# Thallium slab in VASP: reaching the same state in fewer SCF iterations

## Aim

The system is a slab of thallium with 3 atoms in the cell and vacuum along a vector of 20.52 Å, treated in LDA with PAW potentials that keep the d electrons in the valence. Each point is one self-consistency run on this fixed cell from the same start, and yields the free energy per atom, the largest force and the number of iterations. Wanted are the fewest iterations that still end within 1 meV an atom and 0.01 eV/Å of the same state, because a high-throughput workflow pays for every iteration many times over, and a quick run that lands in another state is worth nothing. The 6×6×1 mesh is coarse for a metal with a smearing of 0.05 eV. That is tolerable for comparing mixers, less so for surface energies.

## Plan

An experienced user would start from ALGO Normal with AMIX 0.4, BMIX 1.0 and a few empty bands, and would distrust the mixing first: in a long metallic cell, charge can slosh across the slab. The symmetry includes a mirror plane parallel to the surface, so the dipole correction should have nothing to correct and is an unlikely culprit. AMIX and BMIX interact, and the floor AMIN limits how strongly the longest waves are damped, which may make AMIX matter less than its reputation suggests. AMIX is therefore tested first. The delay before mixing starts comes next, since its steps count as iterations too, and then the number of empty bands, which affects how well each step solves for the occupied states.

## 1. How strongly to mix

AMIX runs from 0.1 to 1.2 with the usual solver, BMIX, delay and bands held, so that any change belongs to the mixing. A shallow minimum near the middle seems likely.

Other settings: ALGO Normal; IMIX 4; BMIX 1.0; MAXMIX −45; NELMDL −5; bands above half the electrons 6.

| AMIX | free energy per atom (eV) | largest force (eV/Å) | iterations | CPU time |
| --- | --- | --- | --- | --- |
| 0.1 | −2.74881 | 0.2920 | 18 | 31 s |
| 0.2 | −2.74881 | 0.2920 | 20 | 40 s |
| 0.4 | −2.74881 | 0.2920 | 20 | 34 s |
| 0.6 | −2.74881 | 0.2920 | 19 | 32 s |
| 0.8 | −2.74881 | 0.2920 | 18 | 28 s |
| 1.2 | −2.74881 | 0.2920 | 19 | 33 s |

Held in all points: EDIFF 1e-06 eV; NELM 60; k mesh 6×6×1.

Program: VASP 6.6.1. Hardware: 1 MPI rank on Intel Xeon 6975P-C (Granite Rapids), shared host, where equal work scatters by about 50 % in time.

In the order of the rows, peak memory: 0.26, 0.27, 0.26, 0.26, 0.26, 0.25 GiB. In all rows, plane waves: 5759; irreducible k points: 7; bands: 26; pressure: −1.3 GPa.

A twelvefold range in AMIX moves the count only between 18 and 20 iterations, with no trend, so the shallow minimum that seemed likely isn't there. Energy and force agree throughout, which points to one common state. What this can't show is that mixing is irrelevant: BMIX was fixed (and idle at AMIX 0.1, where the floor AMIN equals AMIX), and the Pulay mixer may correct a poor first step by itself. No value of AMIX has earned a preference.

## 2. The delay before mixing

Steps at fixed density count as iterations, so a delay of 2 could save about three and one of 12 waste several, unless poor starting orbitals spoil the early mixing. AMIX stays at the customary 0.4.

Fixed here: ALGO Normal; IMIX 4; AMIX 0.4; BMIX 1.0; MAXMIX −45; bands above half the electrons 6.

| NELMDL | free energy per atom (eV) | largest force (eV/Å) | iterations | CPU time |
| --- | --- | --- | --- | --- |
| −2 | −2.74881 | 0.2920 | 17 | 29 s |
| −12 | −2.74881 | 0.2920 | 27 | 40 s |

Delays of 2, 5 and 12 steps take 17, 20 and 27 iterations, so each step of delay costs exactly one iteration and 15 remain after it in every case. Longer preparation of the orbitals buys nothing here, and the state is unchanged. The saving of three is small, but unlike the scatter over AMIX it follows a count. Whether no delay at all would also be safe isn't shown.

## 3. Room for empty bands

The remaining 15 iterations may be limited by the solver, which more empty bands could help at a higher cost per step. The delay returns to 5, where the run with 6 extra bands gives a direct comparison.

Other settings: ALGO Normal; IMIX 4; AMIX 0.4; BMIX 1.0; MAXMIX −45; NELMDL −5.

| bands above half the electrons | bands | free energy per atom (eV) | largest force (eV/Å) | iterations | CPU time |
| --- | --- | --- | --- | --- | --- |
| 2 | 22 | −2.74881 | 0.2920 | 20 | 28 s |
| 12 | 32 | −2.74881 | 0.2920 | 20 | 38 s |
| 24 | 44 | −2.74881 | 0.2920 | 20 | 62 s |

From 22 to 44 bands the count stays at 20, so the suspicion that too few empty bands held back the solver is refuted; the extra bands only make each step dearer. Adopted is ALGO Normal with AMIX 0.4, BMIX 1.0, a delay of 2 and 6 extra bands, which reaches the same energy and force in 17 iterations. The saving of three comes wholly from the shorter delay and is too small to show in the time. Six extra bands are kept as margin for partly filled states. For this thin slab the state reached is secure, but a thicker one could slosh more and deserves its own check before a workflow relies on so short a delay.

## How the choice holds up

The grid holds 37 points, of which 11 were used above. The reference is a point already shown, run again with tighter settings (EDIFF 1e-08 eV; NELM 300).

|  | AMIX | NELMDL | free energy per atom (eV) | largest force (eV/Å) | iterations | CPU time |
| --- | --- | --- | --- | --- | --- | --- |
| reference | 0.2 | −5 | −2.74881 | 0.2920 | 23 | 41 s |
| adopted | 0.4 | −2 | −2.74881 | 0.2920 | 17 | 29 s |

Alike in these rows: ALGO Normal; IMIX 4; BMIX 1.0; MAXMIX −45; bands above half the electrons 6.

The adopted point reaches the reference result. No point of the grid with the same solver is clearly ahead of it by the stated aim. Points that reach it: 34 of 37. A further 1 point that was run is left out of the grid: settings that had no effect, changed the model, met a known fault of the program or were cut off by the clock. All points used took 6.6 min of CPU time.

## Conclusion

The adopted settings can serve for single SCF runs on this slab and, with care, on similar thin symmetric ones. In an asymmetric slab charge can also slosh from face to face, which the mirror plane forbids here, and none was tested. They shouldn't be carried over to ALGO VeryFast, which fails to converge with a delay of 5, though it does converge with one of 12. Nor do they describe a relaxed surface, since a force of 0.29 eV/Å remains.

Energy and force match the tighter reference, so accuracy was never the limit. The statement that no point with the same solver is clearly ahead is hard to accept, however. With AMIX 0.4 and the longer delay of 5, BMIX 0.0001 takes 14 iterations against the adopted 17. At equal delay BMIX 1.0 takes 20, so the gain is twice that of the shorter delay, and this is the best setting tested. At that AMIX the count climbs steadily as BMIX rises. ALGO All and Conjugate also reach the same state in 16 iterations, with no mixing to tune. The plan named BMIX as a partner of AMIX, but the study never varied it, and that was its main omission. A possible reason for the gain is that so thin a slab has little charge sloshing to damp, so damping mostly slows the mixing. At AMIX 0.2, BMIX 3.0 is as quick as BMIX 0.0001, but there the floor AMIN largely evens out the mixing of the long waves, so that run is no evidence against this.

The three runs on empty bands brought nothing. Though AMIX 0.02 takes 29 iterations, AMIX matters little from 0.1 to 1.2, probably because the Pulay mixer makes up for a poor first step. The two runs with IMIX 1 fit this, since neither converges in 60 iterations, but they don't prove it. Whether a small BMIX and a delay of 2 add their savings is untested, and that combination is the one to try next.
